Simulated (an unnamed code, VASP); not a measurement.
# SnS2 in two plane-wave programs

One calculation is typed for both programs; each brings its own data sets and cutoff. How far apart do they land?

Calculated with the unnamed code; plane waves, with VASP 6.6.1 beside it; relaxation of cell and atoms at PBE with D3(BJ).

## Step 1: Set-up

Symmetry: P-3m1, No. 164, trigonal system. Conventional cell: a = 3.639 Å, b = 3.639 Å, c = 5.785 Å, α = 90.00°, β = 90.00°, γ = 120.00°. Nearest to Sn lie 6 S at 2.55 Å. Nearest to S lie 3 Sn at 2.55 Å. Farther neighbours and most contacts between anions are not listed.

As a file:

```xyz
3
Lattice="3.6390 0.0000 0.0000 -1.8195 3.1515 0.0000 0.0000 0.0000 5.7853" Properties=species:S:1:pos:R:3 pbc="T T T"
Sn    0.0000    0.0000    0.0000
S     1.8195    1.0505    1.4538
S     0.0000    2.1010    4.3315
```

## Step 2: VASP: relaxation of cell and atoms, PBE with D3(BJ)

The relaxed volume is the usual yardstick between codes: its relative difference is about their pressure difference at one cell divided by the bulk modulus.

Lines of VASP's logs that name or quote its potential files are left out.

Contents of INCAR:

```
SYSTEM = SnS2
PREC = Accurate
ENCUT = 520
EDIFF = 1E-06
NELM = 100
ISMEAR = -1
SIGMA = 0.05
LREAL = .FALSE.
ALGO = Normal
GGA = PE
IVDW = 12
NBANDS = 19
LORBIT = 11
LWAVE = .FALSE.
LCHARG = .FALSE.
KPAR = 2
IBRION = 2
NSW = 60
ISIF = 3
EDIFFG = -0.01
```

Contents of POSCAR:

```
SnS2
1.0
    3.6390000000      0.0000000000      0.0000000000
   -1.8195000000      3.1514664444      0.0000000000
    0.0000000000      0.0000000000      5.7853000000
Sn S
1 2
Direct
    0.0000000000      0.0000000000      0.0000000000
    0.6666666667      0.3333333333      0.2513000000
    0.3333333333      0.6666666667      0.7487000000
```

Contents of KPOINTS:

```
Automatic mesh
0
Gamma
6 6 4
0 0 0
```

PAW data sets: Sn_d and S (PBE family, release 64).

Launch:

```
mpirun -np 2 vasp_std
```

Numbers of over 12 decimals in the logs are rounded to 6 here.

The log of the run:

```text
[banner, memory and clock lines left out]
running    2 mpi-ranks, on    1 nodes
 distrk:  each k-point on    1 cores,    2 groups
 distr:  one band on    1 cores,    1 groups

 POSCAR found type information on POSCAR SnS
 POSCAR found :  2 types and       3 ions
 LDA part: xc-table for (Slater+PW92), standard interpolation
 POSCAR, INCAR and KPOINTS ok, starting setup
 FFT: planning ... GRIDC
 FFT: planning ... GRID_SOFT
 FFT: planning ... GRID
 WAVECAR not read
 entering main loop
       N       E                     dE             d eps       ncg     rms          rms(c)
DAV:   1     0.217514863529E+03    0.21751E+03   -0.12423E+04   936   0.166E+03
DAV:   2     0.121313767051E+02   -0.20538E+03   -0.19845E+03   948   0.430E+02
DAV:   3    -0.127308683898E+02   -0.24862E+02   -0.24180E+02  1136   0.124E+02
DAV:   4    -0.135997269167E+02   -0.86886E+00   -0.86659E+00  1086   0.242E+01
DAV:   5    -0.136239572744E+02   -0.24230E-01   -0.24226E-01  1327   0.418E+00    0.904E+00
DAV:   6    -0.131366299662E+02    0.48733E+00   -0.98691E-01  1371   0.113E+01    0.649E+00
DAV:   7    -0.131075648814E+02    0.29065E-01   -0.31360E-01  1169   0.369E+00    0.203E+00
DAV:   8    -0.131063039394E+02    0.12609E-02   -0.29360E-02  1214   0.178E+00    0.666E-01
DAV:   9    -0.131067116919E+02   -0.40775E-03   -0.27667E-03  1091   0.411E-01    0.168E-01
DAV:  10    -0.131067070968E+02    0.45952E-05   -0.35753E-04  1193   0.146E-01    0.683E-02
DAV:  11    -0.131067600194E+02   -0.52923E-04   -0.70511E-05  1021   0.525E-02    0.167E-02
DAV:  12    -0.131067623695E+02   -0.23501E-05   -0.36627E-06  1193   0.140E-02    0.156E-02
DAV:  13    -0.131067643543E+02   -0.19849E-05   -0.36581E-06   991   0.140E-02    0.451E-03
DAV:  14    -0.131067643624E+02   -0.81031E-08   -0.75506E-08   639   0.211E-03
   1 F= -.14111875E+02 E0= -.14111875E+02  d E =-.141119E+02
[... from here on, the cycles between the ionic steps are left out ...]
   2 F= -.14113378E+02 E0= -.14113377E+02  d E =-.150250E-02
   3 F= -.14128217E+02 E0= -.14128217E+02  d E =-.163424E-01
   4 F= -.14128214E+02 E0= -.14128214E+02  d E =-.163389E-01
   5 F= -.14128270E+02 E0= -.14128270E+02  d E =-.561084E-04
   6 F= -.14128417E+02 E0= -.14128417E+02  d E =-.202899E-03
   7 F= -.14128449E+02 E0= -.14128449E+02  d E =-.235441E-03
   8 F= -.14128471E+02 E0= -.14128471E+02  d E =-.256665E-03
   9 F= -.14128507E+02 E0= -.14128507E+02  d E =-.361899E-04
  10 F= -.14128558E+02 E0= -.14128558E+02  d E =-.870188E-04
 curvature:  -1.67 expect dE=-0.151E-03 dE for cont linesearch -0.382E-06
 trial: gam= 0.89420 g(F)=  0.109E-04 g(S)=  0.797E-04 ort =-0.705E-05 (trialstep = 0.740E+00)
 search vector abs. value=  0.251E-03
 bond charge predicted
       N       E                     dE             d eps       ncg     rms          rms(c)
DAV:   1    -0.131430994151E+02    0.91668E-03   -0.14987E-02  1121   0.140E+00    0.121E-01
DAV:   2    -0.131427647424E+02    0.33467E-03   -0.12274E-03  1178   0.449E-01    0.673E-02
DAV:   3    -0.131426440523E+02    0.12069E-03   -0.26998E-04  1203   0.231E-01    0.227E-02
DAV:   4    -0.131426406700E+02    0.33823E-05   -0.28758E-05  1346   0.470E-02    0.111E-02
DAV:   5    -0.131426407585E+02   -0.88558E-07   -0.17480E-06   639   0.155E-02
  11 F= -.14128595E+02 E0= -.14128595E+02  d E =-.372952E-04
 trial-energy change:   -0.000037  1 .order   -0.000027   -0.000062    0.000009
 step:   0.6887(harm=  0.6461)  dis= 0.00046  next Energy=   -14.128595 (dE=-0.376E-04)
 reached required accuracy - stopping structural energy minimisation
```

From OUTCAR (step 2):

```text
ion  position               nearest neighbor table
   1  0.000  0.000  0.000-   2 2.55   3 2.55   2 2.55   3 2.55   2 2.55   3 2.55
   2  0.667  0.333  0.251-   1 2.55   1 2.55   1 2.55
   3  0.333  0.667  0.749-   1 2.55   1 2.55   1 2.55

  LATTYP: Found a hexagonal cell.
 ALAT       =     3.6390000000
 C/A-ratio  =     1.5898048915

 Subroutine GETGRP returns: Found 12 space group operations
 (whereof 12 operations were pure point group operations)

The static configuration has the point symmetry D_3d.

 Found     24 irreducible k-points:

   k-points           NKPTS =     24   k-points in BZ     NKDIM =     24   number of bands    NBANDS=     19

   dimension x,y,z NGX =    28 NGY =   28 NGZ =   48
   dimension x,y,z NGXF=    56 NGYF=   56 NGZF=   96

   ENCUT  =  520.0 eV  38.22 Ry    6.18 a.u.   6.77  6.77 10.76*2*pi/ulx,y,z

   NELECT =      26.0000    total number of electrons

 k-points in reciprocal lattice and weights: Automatic mesh
   0.00000000  0.00000000  0.00000000       0.007
   0.16666667 -0.00000000  0.00000000       0.042
   0.33333333  0.00000000  0.00000000       0.042
   0.50000000  0.00000000  0.00000000       0.021
   0.16666667  0.16666667  0.00000000       0.042
   0.33333333  0.16666667  0.00000000       0.083
   0.33333333  0.33333333  0.00000000       0.014
   0.00000000  0.00000000  0.25000000       0.014
   0.16666667 -0.00000000  0.25000000       0.042
[...]
0.33333333  0.16666667  0.50000000       0.083
   0.33333333  0.33333333  0.50000000       0.014

 Edisp (eV)   -0.98454

 average (electrostatic) potential at core
       1-101.7584       2 -85.7114       3 -85.7114

 E-fermi :   5.5065

 k-point     1 :       0.0000    0.0000    0.0000
  band No.  band energies     occupation
    ...
      9       4.1185      2.00000
     10       4.1185      2.00000
     11       4.3551      2.00000
     12       4.3551      2.00000
     13       4.8650      1.99999
     14       6.5769      0.00000
     15       8.3685      0.00000
     16      10.1666      0.00000
     17      10.1666      0.00000
     18      13.8359      0.00000
    ...

 k-point     2 :       0.1667   -0.0000    0.0000
  band No.  band energies     occupation
    ...
      9       2.2556      2.00000
     10       3.3461      2.00000
     11       3.3647      2.00000
     12       4.6254      2.00000
     13       4.8079      2.00000
     14       7.5530      0.00000
     15       9.1917      0.00000
     16      10.1828      0.00000
     17      10.6103      0.00000
     18      12.6412      0.00000
    ...

 k-point     3 :       0.3333    0.0000    0.0000
  band No.  band energies     occupation
    ...
      9       0.8684      2.00000
     10       2.0602      2.00000
     11       2.5375      2.00000
     12       4.2954      2.00000
     13       4.5626      2.00000
     14       6.8658      0.00000
     15       9.4131      0.00000
     16      10.8609      0.00000
     17      11.0644      0.00000
     18      11.9426      0.00000
    ...

 Edisp (eV)   -0.98595

  Total       0.00789     0.00789     0.00968     0.00000     0.00000    -0.00000
  in kB       0.18692     0.18692     0.22928     0.00000     0.00000    -0.00000
  external pressure =        0.20 kB  Pullay stress =        0.00 kB

  energy-cutoff  :      520.00
  volume of cell :       67.61
      direct lattice vectors                 reciprocal lattice vectors
     3.669547565 -0.000000000 -0.000000000     0.272513159  0.157335546 -0.000000000
    -1.834773783  3.177921412  0.000000000     0.000000000  0.314671092 -0.000000000
     0.000000000  0.000000000  5.797567238    -0.000000000 -0.000000000  0.172486141

 POSITION                                       TOTAL-FORCE (eV/Angst)
 -----------------------------------------------------------------------------------
      0.00000      0.00000      0.00000         0.000000     -0.000000      0.000000
      1.83477      1.05931      1.47648         0.000000      0.000000      0.003942
     -0.00000      2.11861      4.32109        -0.000000     -0.000000     -0.003942
 -----------------------------------------------------------------------------------
    total drift:                               -0.000000     -0.000000      0.000000

  FREE ENERGIE OF THE ION-ELECTRON SYSTEM (eV)
  ---------------------------------------------------
  free  energy   TOTEN  =       -14.1285949287 eV

  energy  without entropy=      -14.1285947531  energy(sigma->0) =      -14.12859484

 reached required accuracy - stopping structural energy minimisation

 total charge
# of ion       s       p       d       tot
------------------------------------------
    1        1.022   1.030  10.139  12.191
    2        1.366   2.334   0.000   3.700
    3        1.366   2.334   0.000   3.700
--------------------------------------------------
tot          3.755   5.698  10.139  19.592

[... 3 further parts left out ...]
```

CONTCAR:

```
SnS2
   1.00000000000000
     3.6695475651788341   -0.0000000000000001   -0.0000000000000000
    -1.8347737825894170    3.1779214118693493    0.0000000000000000
     0.0000000000000001    0.0000000000000000    5.7975672378975469
  Sn              S
     1     2
Direct
     0.0000000000000000    0.0000000000000000    0.0000000000000000
     0.6666666667000030    0.3333333332999970    0.2546725096971778
     0.3333333332999970    0.6666666667000030    0.7453274903028222
```

The run keeps the 12 symmetry operations of its start, so it cannot find a distortion of lower symmetry.

## Step 3: unnamed code: relaxation of cell and atoms, PBE with D3(BJ)

The unnamed code runs on its default PAW (the set named soft_2) files.

The same cell, functional, mesh and smearing now go to the unnamed code, which takes its cutoff from its data sets.

Contents of input.yaml:

```yaml
crystal:
  lattice:
    - [3.639, 0.0, 0.0]
    - [-1.8195, 3.1514664444, 0.0]
    - [0.0, 0.0, 5.7853]
  atoms:
    - { symbol: Sn, position: [0.0, 0.0, 0.0] }
    - { symbol: S, position: [0.6666666667, 0.3333333333, 0.2513] }
    - { symbol: S, position: [0.3333333333, 0.6666666667, 0.7487] }
hamiltonian:
  xc: pbe
  pseudopotentials: { kind: paw }
  dispersion: d3bj
kpoints:
  mp_grid: { grid: [6, 6, 4] }
scf:
  occupations: { method: fermi_dirac, width: 0.05 }
relax:
  f_tol: 0.01
  max_steps: 60
  cell: { stress_tol: 0.05 }
output:
  forces: true
  stress: true
  write_density: true
  write_potential: true
  elf: true
  volumetric_format: npy
```

Launch:

```
dft run input.yaml --threads 4 --pin off --max-ram 9216MiB --backend cpu --events-out ev --progress --plain --runs-dir out
```

The log of the run:

```text
Engine: dft, aarch64-unknown-linux-gnu
Pseudopotentials: kind: paw
Pseudopotential: Sn, paw, valence charge 14, recommended cutoff 420 eV (normal), Sn.paw
Pseudopotential: S, paw, valence charge 6, recommended cutoff 420 eV (normal), S.paw
Functional definition: PBE
  parameter kappa = 0.804
  parameter beta = 0.066725
  exchange = pbe_x(kappa = kappa, mu = beta*pi^2/3)
  correlation = pbe_c(beta = beta)
Crystal: 3 atoms, lattice volume = 66.347 Å³
Basis set: ecut = 420 eV, 1291 PW (Γ), exchange–correlation on 50×50×80 points (8 copies of the dense FFT grid, shifted against one another)
Bands: 17, of which v1, the nominal top of the filled ones, is band 13 counted from 1 (12 counted from 0)
Symmetry: 12 space group operations
Space group: P-3m1 (ITA 164), of the structure as read, at distance tolerance 4.0e-5 Å
k-points: 24 of 144
Non-local potential: Sn, projectors of the file, l = 0: 2, l = 1: 2, l = 2: 2, l = 3: 2
Non-local potential: S, projectors of the file, l = 0: 2, l = 1: 2, l = 2: 2
PAW form: soft (Blöchl's): semilocal exchange-correlation on the pseudo side does not see the compensation charge
PAW one-centre angular grid: Sn, 590 points (default); XC on 64 Gauss nodes
PAW one-centre angular grid: S, 110 points (default); XC on 64 Gauss nodes
Initial density: superposition of atomic densities (neutral atoms: chi_scale 0, normalization atom), corrected by the library's trained network
Initial wavefunctions: pseudopotential atomic-orbital guess
Functional: x = pbe(κ = 0.804, μ = 0.219515), c = pbe(β = 0.066725)
SCF iter   1: F=—  HF=-7830.376763 eV  |F-HF|=—  |Δ(HF+E_count)|=         —  Δρ=1.12e-3  dr2=7.72e-4  ethr=1.77e-3  ⟨swp⟩=6.2  Hψ=2408  notcnv=0
preconditioner: auto → Resta (q_TF=auto, 2.334 Å⁻¹)  ε∞=3.1  [insulator: Δε(μ)=1.401 eV  Ē_g=16.181 eV  σ=0.050 eV  W_gap=1.00  n_scr=22 (ndim 8)  ℏωp=23.2 eV  f_vac=0.019  D(μ)=0.00/eV (n_scr^D=0)  ε∞_Penn≈3.1]
SCF iter   2: F=—  HF=-7830.375911 eV  |F-HF|=—  |Δ(HF+E_count)|=   8.51e-4  Δρ=6.05e-4  dr2=2.65e-4  ethr=2.97e-6  ⟨swp⟩=2.0  Hψ=913  notcnv=0
SCF iter   3: F=—  HF=-7830.376086 eV  |F-HF|=—  |Δ(HF+E_count)|=   1.75e-4  Δρ=3.74e-4  dr2=6.46e-5  ethr=1.02e-6  ⟨swp⟩=2.0  Hψ=720  notcnv=0
SCF iter   4: F=—  HF=-7830.376145 eV  |F-HF|=—  |Δ(HF+E_count)|=   5.83e-5  Δρ=1.51e-4  dr2=1.07e-5  ethr=2.48e-7  ⟨swp⟩=2.0  Hψ=570  notcnv=0
SCF iter   5: F=—  HF=-7830.376143 eV  |F-HF|=—  |Δ(HF+E_count)|=   1.40e-6  Δρ=5.53e-5  dr2=3.11e-6  ethr=4.13e-8  ⟨swp⟩=2.0  Hψ=720  notcnv=0
SCF iter   6: F=—  HF=-7830.376142 eV  |F-HF|=—  |Δ(HF+E_count)|=   9.27e-7  Δρ=2.40e-5  dr2=4.21e-7  ethr=1.20e-8  ⟨swp⟩=2.5  Hψ=610  notcnv=0
SCF iter   7: F=-7830.376142 eV  HF=-7830.376142 eV  |F-HF|=1.48e-8  |Δ(HF+E_count)|=   1.41e-7  Δρ=5.13e-6  dr2=1.83e-8  ethr=3.85e-10  ⟨swp⟩=8.9  Hψ=2673  notcnv=0
SCF 1 converged in 7 iterations: F = -7830.376142 eV  dr2 = 1.83e-8
  greatest PAW one-centre occupation: 0.993 electrons in one spin orbital (limit 2), on the Sn atom at site 0 (counted from 0), in its partial waves of l = 2
relax step   1: F+E_penalty+E_count = -7830.37614204 eV  Δ(F+E_penalty+E_count) = +0.000e0 eV  max|allowed force component| = 3.859e-1 eV/Å  Δτ_max = 0.0000 Å  P = +2.650 GPa  Ω = 66.347 Å³  (7 SCF iters, dr2 threshold 1.00e-7 eV, accepted)
[...]
relax step   2: F+E_penalty+E_count = -7830.38328861 eV  Δ(F+E_penalty+E_count) = -7.147e-3 eV  max|allowed force component| = 3.370e-1 eV/Å  Δτ_max = 0.0539 Å  P = -1.015 GPa  Ω = 67.347 Å³  energy of the carried Pulay correction = -2.920e-4 eV  (6 SCF iters, dr2 threshold 3.00e-7 eV, accepted)
[...]
relax step   3: F+E_penalty+E_count = -7830.39322303 eV  Δ(F+E_penalty+E_count) = -9.934e-3 eV  max|allowed force component| = 7.640e-3 eV/Å  Δτ_max = 0.0413 Å  P = -0.308 GPa  Ω = 68.225 Å³  energy of the carried Pulay correction = -5.447e-4 eV  (5 SCF iters, dr2 threshold 3.00e-7 eV, accepted)
[...]
relax step   4: F+E_penalty+E_count = -7830.39393738 eV  Δ(F+E_penalty+E_count) = -7.143e-4 eV  max|allowed force component| = 1.606e-3 eV/Å  Δτ_max = 0.0071 Å  P = +0.011 GPa  Ω = 67.686 Å³  energy of the carried Pulay correction = -3.900e-4 eV  (4 SCF iters, dr2 threshold 3.00e-7 eV, accepted)
[...]
relax step   5: F+E_penalty+E_count = -7830.39431086 eV  Δ(F+E_penalty+E_count) = -3.735e-4 eV  max|allowed force component| = 1.403e-3 eV/Å  Δτ_max = 0.0000 Å  P = +0.008 GPa  Ω = 67.686 Å³  stress off target by 2.68e-2 GPa  SCF on the basis re-selected at this cell (its energy is not comparable with the rows above)  (6 SCF iters)
basis re-selected at this cell: Δ(F+E_penalty+E_count) = -3.735e-4 eV, ΔP = -0.003 GPa vs the last step (what re-selecting the basis moved, of the pressure what is left beyond the Pulay correction that the steps carried, after the strain that the cell walked since its last selection, with what the two solves' SCF thresholds leave and, on support functions, any second-order correction that the steps lacked; it is no m [...]
SCF converged after 6 iterations
Free energy (F): -7830.394311 eV
Harris-Foulkes:  -7830.394311 eV  (|F-HF|=2.73e-12)
Internal energy: -7830.394311 eV  (E = F + TS)
E sigma→0 (E₀):  -7830.394311 eV
Entropy (-TS):   -0.000000 eV (-0.000 meV/atom)
Fermi energy:    7.331157 eV
--- Per-component energies (eV) ---
  E_band       = -116.924917
  E_kinetic    = 400.610132
  E_local      = -1539.425349  (includes V_loc(G=0)·N_el)
  E_nonlocal   = 27.017063
  E_hartree    = 819.293819
  E_xc         = -574.779122
  E_vxc        = -268.849132  (∫ρ·V_xc dr)
  E_paw        = -5343.189039  (= ΣΔE_a)
  E_vpaw       = -374.865257  (= ΣTr[D̂ρ^β])
  E_aug_tail   = 0.000003  (compensation charges beyond the density's cutoff)
  E_ewald      = -1618.936812
  E_disp       = -0.985005  (pairwise vdW)
  E_smearing   = -0.000000  (= −TS)
  E_closure    = 0.000000  (closes the sum)
  Σ components = -7830.394311   (vs F -7830.394311, Δ=0.00e0)
--- Forces (eV/Å), atoms counted from 1 ---
  atom   1  Sn     0.00000000     0.00000000     0.00000000
  atom   2  S     -0.00000000     0.00000000     0.00140345
  atom   3  S      0.00000000    -0.00000000    -0.00140345
  max |Σ_I F_I| component: 9.25e-18 eV/Å
--- Stress (GPa, compression-positive) ---
       -0.001618      -0.000000       0.000000
       -0.000000      -0.001618      -0.000000
        0.000000      -0.000000       0.026843
  P = ⅓ Tr σ = 0.0079 GPa (0.079 kbar)
--- Band table (eV; the first three rows and the last of 24) ---
  k-point 0: bands = [... 9 lower, 5.9373, 6.1738, 6.1738, 6.6975, 8.3762, 10.1765, 11.9704, 11.9704]
  k-point 1: bands = [... 9 lower, 5.8712, 5.8712, 6.2702, 6.2702, 9.1256, 10.2218, 11.8119, 11.8119]
  k-point 2: bands = [... 9 lower, 5.8283, 5.8283, 6.3443, 6.3443, 9.6158, 10.2536, 11.6648, 11.6648]
  k-point 23: bands = [... 9 lower, 2.5285, 3.0257, 6.3156, 6.3156, 9.6043, 11.8875, 11.8875, 13.5469]
--- Relaxed structure (4 steps of the walk, 4 accepted, 1 SCFs on fresh bases) ---
  F+E_penalty+E_count = -7830.39431086 eV   max|allowed force component| = 1.403e-3 eV/Å   (the final SCF, on the basis selected at the relaxed cell)
  cell:  # Å, volume = 67.6862 Å³
    - [3.671569, 0.0, 2.994361269950363e-18]
    - [-1.835785, 3.179672, -1.4971806349751826e-18]
    - [4.760450193725123e-18, 0, 5.797839]
  atoms:
    - { symbol: Sn, position: [0, 0, 0] }
    - { symbol: S, position: [0.666667, 0.333333, 0.254700] }
    - { symbol: S, position: [0.333333, 0.666667, 0.745300] }
```

It took 2.7 s on 4 threads of Arm Neoverse V1, shared host; peak memory 0.37 GiB; 9.3 s of CPU time.

## Step 4: Side by side

Known differences besides the PAW data sets themselves: both relaxations stop at a tolerance, which leaves soft axes loose, and VASP keeps its plane-wave basis; the cutoff is 420 eV in the unnamed code and 520 eV in VASP; VASP leaves aspherical gradient terms in its spheres out (LASPH is not set), the unnamed code keeps them; the unnamed code adds a Pulay correction to the stress that steers its cell, VASP none. Total energies have different zeros and are not compared.

The two programs side by side:

| quantity | unnamed code | VASP | difference |
| --- | --- | --- | --- |
| volume (Å³) | 67.69 | 67.61 | +0.11 % |
| edge a after relaxation, in the typed setting (Å) | 3.672 | 3.670 | +0.06 % |
| edge c after relaxation, in the typed setting (Å) | 5.798 | 5.798 | +0.00 % |

The walks stopped with 0.01 GPa left in the unnamed code and 0.02 GPa in VASP; each walk ends within a tolerance, so the volume difference is uncertain by about these residues over the bulk modulus, most in soft cells.

## Step 5: Summary of results

* difference in volume (relaxation of cell and atoms, PBE with D3(BJ)): 0.11 %

The difference in volume is 0.11 % (relaxation of cell and atoms, PBE with D3(BJ)), within the 1.2 % picked in this series as the mark of a large difference, as far as the stopping tolerances let one tell. Differences of this kind measure data sets and numerical settings, not the functional's error against experiment.

[Lines on the potential files, build, host, timing and source positions are cut from VASP's logs without a mark.]

[Logs are printed without paths, hosts, clocks, repeated set-up lines and the standing remarks that a program may print on its own settings, such as how far it seeks lower states.]

[Hosts, paths, dates, database ids (printed as entryN), source tags and the programs' standing remarks are cut or masked in the printed files.]
